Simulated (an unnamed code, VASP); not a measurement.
# ZnCu2SiS4 in two plane-wave programs

One calculation is typed for both programs; each brings its own data sets. How far apart do they land? The cell is taken from a series of runs on this material, whose earlier steps may have relaxed, scaled, displaced or heated it; both programs get it as it stands.

Program: the unnamed code. Level of theory: plane waves, with VASP 6.6.1 beside it; PBE. Results are calculated unless marked as measured.

## Step 1: Set-up

Symmetry: Pmn2_1, No. 31, orthorhombic system. The conventional cell has a = 7.437 Å, b = 6.400 Å, c = 6.139 Å, α = 90.00°, β = 90.00°, γ = 90.00°. Nearest to Zn lie 4 S at 2.32 to 2.37 Å. Nearest to Si lie 4 S at 2.13 to 2.14 Å. Cu has 4 S at 2.32 to 2.34 Å nearest. Nearest to S lie 1 Si at 2.13 Å and 1 Zn at 2.32 Å and 2 Cu at 2.33 Å. Nearest to S lie 1 Si at 2.14 Å and 2 Cu at 2.32 Å and 1 Zn at 2.32 Å. Nearest to S lie 1 Si at 2.14 Å and 2 Cu at 2.33 to 2.34 Å and 1 Zn at 2.37 Å. Farther neighbours and most contacts between anions are not listed.

As a file:

```cif
data_structure
_symmetry_space_group_name_H-M 'P 1'
_symmetry_Int_Tables_number 1
_cell_length_a 7.4374
_cell_length_b 6.4001
_cell_length_c 6.1394
_cell_angle_alpha 90.000
_cell_angle_beta 90.000
_cell_angle_gamma 90.000
_cell_volume 292.24
loop_
_atom_site_label
_atom_site_type_symbol
_atom_site_fract_x
_atom_site_fract_y
_atom_site_fract_z
_atom_site_occupancy
Zn1 Zn 0.00000 0.34747 0.84124 1
Zn2 Zn 0.50000 0.65253 0.34124 1
Si3 Si 0.00000 0.67430 0.34510 1
Si4 Si 0.50000 0.32570 0.84510 1
Cu5 Cu 0.24741 0.17426 0.33723 1
Cu6 Cu 0.25259 0.82574 0.83723 1
Cu7 Cu 0.75259 0.17426 0.33723 1
Cu8 Cu 0.74741 0.82574 0.83723 1
S9 S 0.00000 0.36110 0.46320 1
S10 S 0.50000 0.63890 0.96320 1
S11 S 0.00000 0.67840 0.99610 1
S12 S 0.50000 0.32160 0.49610 1
S13 S 0.26269 0.17240 0.95890 1
S14 S 0.23731 0.82760 0.45890 1
S15 S 0.73731 0.17240 0.95890 1
S16 S 0.76269 0.82760 0.45890 1
```

## Step 2: unnamed code: relaxation of cell and atoms, PBE

The unnamed code runs on its default PAW (the set named soft_2) files.

The relaxed volume is the usual yardstick between codes: in a stiff, nearly cubic crystal its relative difference is about their pressure difference at one cell divided by the bulk modulus.

input.yaml reads:

```yaml
crystal:
  lattice:
    - [7.4374, 0.0, 0.0]
    - [0.0, 6.4001, 0.0]
    - [0.0, 0.0, 6.1394]
  atoms:
    - { symbol: Zn, position: [0.0, 0.34747, 0.84124] }
    - { symbol: Zn, position: [0.5, 0.65253, 0.34124] }
    - { symbol: Si, position: [0.0, 0.6743, 0.3451] }
    - { symbol: Si, position: [0.5, 0.3257, 0.8451] }
    - { symbol: Cu, position: [0.24741, 0.17426, 0.33723] }
    - { symbol: Cu, position: [0.25259, 0.82574, 0.83723] }
    - { symbol: Cu, position: [0.75259, 0.17426, 0.33723] }
    - { symbol: Cu, position: [0.74741, 0.82574, 0.83723] }
    - { symbol: S, position: [0.0, 0.3611, 0.4632] }
    - { symbol: S, position: [0.5, 0.6389, 0.9632] }
    - { symbol: S, position: [0.0, 0.6784, 0.9961] }
    - { symbol: S, position: [0.5, 0.3216, 0.4961] }
    - { symbol: S, position: [0.26269, 0.1724, 0.9589] }
    - { symbol: S, position: [0.23731, 0.8276, 0.4589] }
    - { symbol: S, position: [0.73731, 0.1724, 0.9589] }
    - { symbol: S, position: [0.76269, 0.8276, 0.4589] }
kpoints:
  mp_grid: { grid: [4, 4, 4] }
hamiltonian:
  xc: pbe
scf:
  occupations: { method: gaussian, width: 0.02 }
output:
  forces: true
  stress: true
  eigenvalues: true
relax:
  adjacent_minimum: "off"
  f_tol: 0.005
  max_steps: 60
  cell: { stress_tol: 0.03 }
```

The run is started by

```console
dft run input.yaml --threads 8 --pin off --max-ram 16384MiB --backend cpu --events-out ev --progress --plain --runs-dir out
```

Numbers of over 12 decimals in the logs are rounded to 6 here.

What it wrote:

```text
Engine: dft, aarch64-unknown-linux-gnu
Pseudopotentials: kind: paw
Pseudopotential: Zn, paw, valence charge 12, recommended cutoff 420 eV (normal), Zn.paw
Pseudopotential: Si, paw, valence charge 4, recommended cutoff 420 eV (normal), Si.paw
Pseudopotential: Cu, paw, valence charge 19, recommended cutoff 420 eV (normal), Cu.paw
Pseudopotential: S, paw, valence charge 6, recommended cutoff 420 eV (normal), S.paw
Functional definition: PBE
  parameter kappa = 0.804
  parameter beta = 0.066725
  exchange = pbe_x(kappa = kappa, mu = beta*pi^2/3)
  correlation = pbe_c(beta = beta)
Crystal: 16 atoms, lattice volume = 292.236 Å³
Basis set: ecut = 420 eV, 5697 PW (Γ), exchange–correlation on 100×90×90 points (8 copies of the dense FFT grid, shifted against one another)
Bands: 94, of which v1, the nominal top of the filled ones, is band 78 counted from 1 (77 counted from 0)
Symmetry: 4 space group operations
Space group: Pmn21 (ITA 31), of the structure as read, at distance tolerance 6.6e-5 Å
k-points: 27 of 64 (time reversal used)
Non-local potential: Zn, projectors of the file, l = 0: 2, l = 1: 2, l = 2: 3, l = 3: 1
Non-local potential: Si, projectors of the file, l = 0: 2, l = 1: 2, l = 2: 2
Non-local potential: Cu, projectors of the file, l = 0: 3, l = 1: 2, l = 2: 3, l = 3: 1
Non-local potential: S, projectors of the file, l = 0: 2, l = 1: 2, l = 2: 2
PAW form: soft (Blöchl's): semilocal exchange-correlation on the pseudo side does not see the compensation charge
PAW one-centre angular grid: Zn, 590 points (default); XC on 64 Gauss nodes
PAW one-centre angular grid: Si, 110 points (default); XC on 64 Gauss nodes
PAW one-centre angular grid: Cu, 590 points (default); XC on 64 Gauss nodes
PAW one-centre angular grid: S, 110 points (default); XC on 64 Gauss nodes
Initial density: superposition of atomic densities (neutral atoms: chi_scale 0, normalization atom), corrected by the library's trained network
Initial wavefunctions: pseudopotential atomic-orbital guess
Functional: x = pbe(κ = 0.804, μ = 0.219515), c = pbe(β = 0.066725)
SCF iter   1: F=—  HF=-41635.636964 eV  |F-HF|=—  |Δ(HF+E_count)|=         —  Δρ=8.47e-4  dr2=1.67e-3  ethr=1.77e-3  ⟨swp⟩=6.7  Hψ=10724  notcnv=0  defer=36
preconditioner: auto → Resta (q_TF=auto, 2.457 Å⁻¹)  ε∞=8.1  [insulator: Δε(μ)=1.268 eV  Ē_g=9.077 eV  σ=0.020 eV  W_gap=1.00  n_scr=80 (ndim 8)  ℏωp=24.2 eV  f_vac=0.028  D(μ)=0.00/eV (n_scr^D=0)  ε∞_Penn≈8.1]
SCF iter   2: F=—  HF=-41635.635948 eV  |F-HF|=—  |Δ(HF+E_count)|=   1.02e-3  Δρ=7.72e-4  dr2=1.38e-3  ethr=1.07e-6  ⟨swp⟩=3.0  Hψ=6066  notcnv=0  defer=208
SCF iter   3: F=—  HF=-41635.636403 eV  |F-HF|=—  |Δ(HF+E_count)|=   4.55e-4  Δρ=6.38e-4  dr2=6.90e-4  ethr=8.82e-7  ⟨swp⟩=2.2  Hψ=3512  notcnv=0  defer=208
SCF iter   4: F=—  HF=-41635.636524 eV  |F-HF|=—  |Δ(HF+E_count)|=   1.21e-4  Δρ=1.86e-4  dr2=8.21e-5  ethr=4.43e-7  ⟨swp⟩=2.3  Hψ=3868  notcnv=0  defer=208
SCF iter   5: F=—  HF=-41635.636472 eV  |F-HF|=—  |Δ(HF+E_count)|=   5.14e-5  Δρ=5.16e-5  dr2=9.87e-6  ethr=5.26e-8  ⟨swp⟩=2.0  Hψ=3414  notcnv=0  defer=208
SCF iter   6: F=—  HF=-41635.636483 eV  |F-HF|=—  |Δ(HF+E_count)|=   1.10e-5  Δρ=4.56e-5  dr2=4.74e-6  ethr=6.33e-9  ⟨swp⟩=2.0  Hψ=3918  notcnv=0  defer=208
SCF iter   7: F=—  HF=-41635.636483 eV  |F-HF|=—  |Δ(HF+E_count)|=   6.72e-7  Δρ=1.34e-5  dr2=6.13e-7  ethr=3.04e-9  ⟨swp⟩=2.0  Hψ=3353  notcnv=0  defer=208
SCF iter   8: F=-41635.636483 eV  HF=-41635.636483 eV  |F-HF|=6.51e-9  |Δ(HF+E_count)|=   4.07e-7  Δρ=7.04e-6  dr2=9.62e-8  ethr=6.41e-11  ⟨swp⟩=9.4  Hψ=12019  notcnv=0
SCF 1 converged in 8 iterations: F = -41635.636483 eV  dr2 = 9.62e-8
  greatest PAW one-centre occupation: 1.000 electrons in one spin orbital (limit 2), on the Cu atom at site 7 (counted from 0), in its partial waves of l = 0
relax step   1: F+E_penalty+E_count = -41635.63648304 eV  Δ(F+E_penalty+E_count) = +0.000e0 eV  max|allowed force component| = 5.863e-1 eV/Å  Δτ_max = 0.0000 Å  P = +1.196 GPa  Ω = 292.236 Å³  (8 SCF iters, dr2 threshold 1.00e-7 eV, accepted)
Crystal: 16 atoms, lattice volume = 294.236 Å³
Basis set: ecut = 420 eV, 5725 PW (Γ), exchange–correlation on 100×90×90 points (8 copies of the dense FFT grid, shifted against one another)
Initial density: handed on by an earlier stage of this run
Initial wavefunctions: those handed on with the density
iter 1 solved again at ethr=1.16e-5 eV; its pass at ethr=3.10e-3 eV (dr2=1.81e-2 eV) is discarded
SCF iter   1: F=—  HF=-41635.759674 eV  |F-HF|=—  |Δ(HF+E_count)|=         —  Δρ=2.78e-3  dr2=1.90e-2  ethr=1.16e-5  ⟨swp⟩=4.6  Hψ=13088  notcnv=0
preconditioner: auto → Resta (q_TF=auto, 2.454 Å⁻¹)  ε∞=8.1  [insulator: Δε(μ)=1.254 eV  Ē_g=9.032 eV  σ=0.020 eV  W_gap=1.00  n_scr=80 (ndim 8)  ℏωp=24.1 eV  f_vac=0.030  D(μ)=0.00/eV (n_scr^D=0)  ε∞_Penn≈8.1]
[...]
SCF iter   5: F=—  HF=-41635.771364 eV  |F-HF|=—  |Δ(HF+E_count)|=   1.54e-7  Δρ=1.15e-6  dr2=2.25e-9  ethr=1.37e-11  ⟨swp⟩=2.0  Hψ=3358  notcnv=0
SCF iter   6: F=—  HF=-41635.771364 eV  |F-HF|=—  |Δ(HF+E_count)|=   1.16e-8  Δρ=6.24e-7  dr2=7.13e-10  ethr=1.44e-12  ⟨swp⟩=3.0  Hψ=4268  notcnv=0
SCF iter   7: F=—  HF=-41635.771364 eV  |F-HF|=—  |Δ(HF+E_count)|=   7.99e-9  Δρ=2.99e-7  dr2=2.09e-10  ethr=1.00e-12  ⟨swp⟩=2.0  Hψ=3614  notcnv=0
SCF iter   8: F=-41635.771364 eV  HF=-41635.771364 eV  |F-HF|=2.91e-11  |Δ(HF+E_count)|=  9.60e-10  Δρ=1.58e-7  dr2=4.95e-11  ethr=1.00e-12  ⟨swp⟩=3.0  Hψ=8909  notcnv=0
SCF 7 converged in 8 iterations: F = -41635.771364 eV  dr2 = 4.95e-11
relax step   7: F+E_penalty+E_count = -41635.77136380 eV  Δ(F+E_penalty+E_count) = -6.453e-4 eV  max|allowed force component| = 3.323e-3 eV/Å  Δτ_max = 0.0000 Å  P = -0.002 GPa  Ω = 294.307 Å³  stress off target by 3.24e-3 GPa  SCF on the basis re-selected at this cell (its energy is not comparable with the rows above)  (8 SCF iters)
basis re-selected at this cell: Δ(F+E_penalty+E_count) = -6.453e-4 eV, ΔP = -0.001 GPa vs the last step (what re-selecting the basis moved, of the pressure what is left beyond the Pulay correction that the steps carried, after the strain that the cell walked since its last selection, with what the two solves' SCF thresholds leave and, on support functions, any second-order correction that the steps lacked; it is no m [...]
SCF converged after 8 iterations
Free energy (F): -41635.771364 eV
Harris-Foulkes:  -41635.771364 eV  (|F-HF|=2.91e-11)
Internal energy: -41635.771364 eV  (E = F + TS)
E sigma→0 (E₀):  -41635.771364 eV
Fermi energy:    8.458449 eV
--- Per-component energies (eV) ---
  E_band       = -1967.458179
  E_kinetic    = 2406.719787
  E_local      = -28718.247966  (includes V_loc(G=0)·N_el)
  E_nonlocal   = 3097.501190
  E_hartree    = 12651.507218
  E_xc         = -1517.594603
  E_vxc        = -1356.552011  (∫ρ·V_xc dr)
  E_paw        = -16164.841518  (= ΣΔE_a)
  E_vpaw       = -2699.892747  (= ΣTr[D̂ρ^β])
  E_aug_tail   = 0.000412  (compensation charges beyond the density's cutoff)
  E_ewald      = -13390.815883
  E_smearing   = -0.000000  (= −TS)
  E_closure    = 0.000000  (closes the sum)
  Σ components = -41635.771364   (vs F -41635.771364, Δ=0.00e0)
--- Forces (eV/Å), atoms counted from 1 ---
  atom   1  Zn    -0.00000000    -0.00332273    -0.00028256
  atom   2  Zn     0.00000000     0.00332273    -0.00028256
  atom   3  Si     0.00000000    -0.00253052     0.00051299
  atom   4  Si    -0.00000000     0.00253052     0.00051299
  atom   5  Cu    -0.00041074     0.00008225    -0.00021433
  atom   6  Cu     0.00041074    -0.00008225    -0.00021433
  atom   7  Cu     0.00041074     0.00008225    -0.00021433
  atom   8  Cu    -0.00041074    -0.00008225    -0.00021433
  atom   9  S      0.00000000     0.00184808     0.00088110
  atom  10  S      0.00000000    -0.00184808     0.00088110
  atom  11  S      0.00000000     0.00154102    -0.00102983
  atom  12  S      0.00000000    -0.00154102    -0.00102983
  atom  13  S     -0.00105723     0.00006299     0.00017351
  atom  14  S      0.00105723    -0.00006299     0.00017351
  atom  15  S      0.00105723     0.00006299     0.00017351
  atom  16  S     -0.00105723    -0.00006299     0.00017351
  max |Σ_I F_I| component: 9.10e-8 eV/Å
--- Stress (GPa, compression-positive) ---
       -0.002005       0.000000      -0.000000
        0.000000      -0.003245       0.000000
       -0.000000       0.000000      -0.000899
  P = ⅓ Tr σ = -0.0020 GPa (-0.020 kbar)
--- Band table (eV; the first three rows and the last of 27) ---
  k-point 0: bands = [... 74 lower, 7.5965, 7.6055, 7.6965, 7.8431, 9.0738, 9.6626, 10.3350, 10.8997, ... 12 higher]
  k-point 1: bands = [... 74 lower, 7.1741, 7.4535, 7.6210, 7.7280, 9.5733, 9.5833, 10.2911, 10.6818, ... 12 higher]
  k-point 2: bands = [... 74 lower, 7.3523, 7.3523, 7.5475, 7.5475, 9.5598, 9.5598, 10.4248, 10.4248, ... 12 higher]
  k-point 26: bands = [... 74 lower, 6.9162, 6.9162, 7.0794, 7.0794, 10.4560, 10.4560, 10.6411, 10.6411, ... 12 higher]
--- Relaxed structure (6 steps of the walk, 6 accepted, 1 SCFs on fresh bases) ---
  F+E_penalty+E_count = -41635.77136380 eV   max|allowed force component| = 3.323e-3 eV/Å   (the final SCF, on the basis selected at the relaxed cell)
  cell:  # Å, volume = 294.3072 Å³
    - [7.385203, 0.0, 0.0]
    - [0.0, 6.465515, 0.0]
    - [0.0, 0.0, 6.163612]
  atoms:
    - { symbol: Zn, position: [0, 0.349180, 0.843721] }
    - { symbol: Zn, position: [0.500000, 0.650820, 0.343721] }
    - { symbol: Si, position: [0, 0.670421, 0.344916] }
    - { symbol: Si, position: [0.500000, 0.329579, 0.844916] }
    - { symbol: Cu, position: [0.248027, 0.172301, 0.334812] }
    - { symbol: Cu, position: [0.251973, 0.827699, 0.834812] }
    - { symbol: Cu, position: [0.751973, 0.172301, 0.334812] }
    - { symbol: Cu, position: [0.748027, 0.827699, 0.834812] }
    - { symbol: S, position: [0, 0.355058, 0.459579] }
    - { symbol: S, position: [0.500000, 0.644942, 0.959579] }
    - { symbol: S, position: [0, 0.681496, 0.993555] }
    - { symbol: S, position: [0.500000, 0.318504, 0.493555] }
    - { symbol: S, position: [0.263193, 0.165558, 0.963252] }
    - { symbol: S, position: [0.236807, 0.834442, 0.463252] }
    - { symbol: S, position: [0.736807, 0.165558, 0.963252] }
    - { symbol: S, position: [0.763193, 0.834442, 0.463252] }
```

The job ended after 82 s (8 threads of Arm Neoverse V2, shared host; peak memory 1.7 GiB).

The column dr2 measures how far the density is from self-consistency, as an energy; F and HF (Harris–Foulkes) agree once it is small.

(Part 1 of 2 ends here.)

[Lines on the potential files, build, host, timing and source positions are cut from VASP's logs without a mark.]

[Logs are printed without paths, hosts, clocks, repeated set-up lines and the standing remarks that a program may print on its own settings, such as how far it seeks lower states.]

[Hosts, paths, dates, database ids (printed as entryN), source tags and the programs' standing remarks are cut or masked in the printed files.]

[VASP runs that did not converge can be left out without a line of their own.]
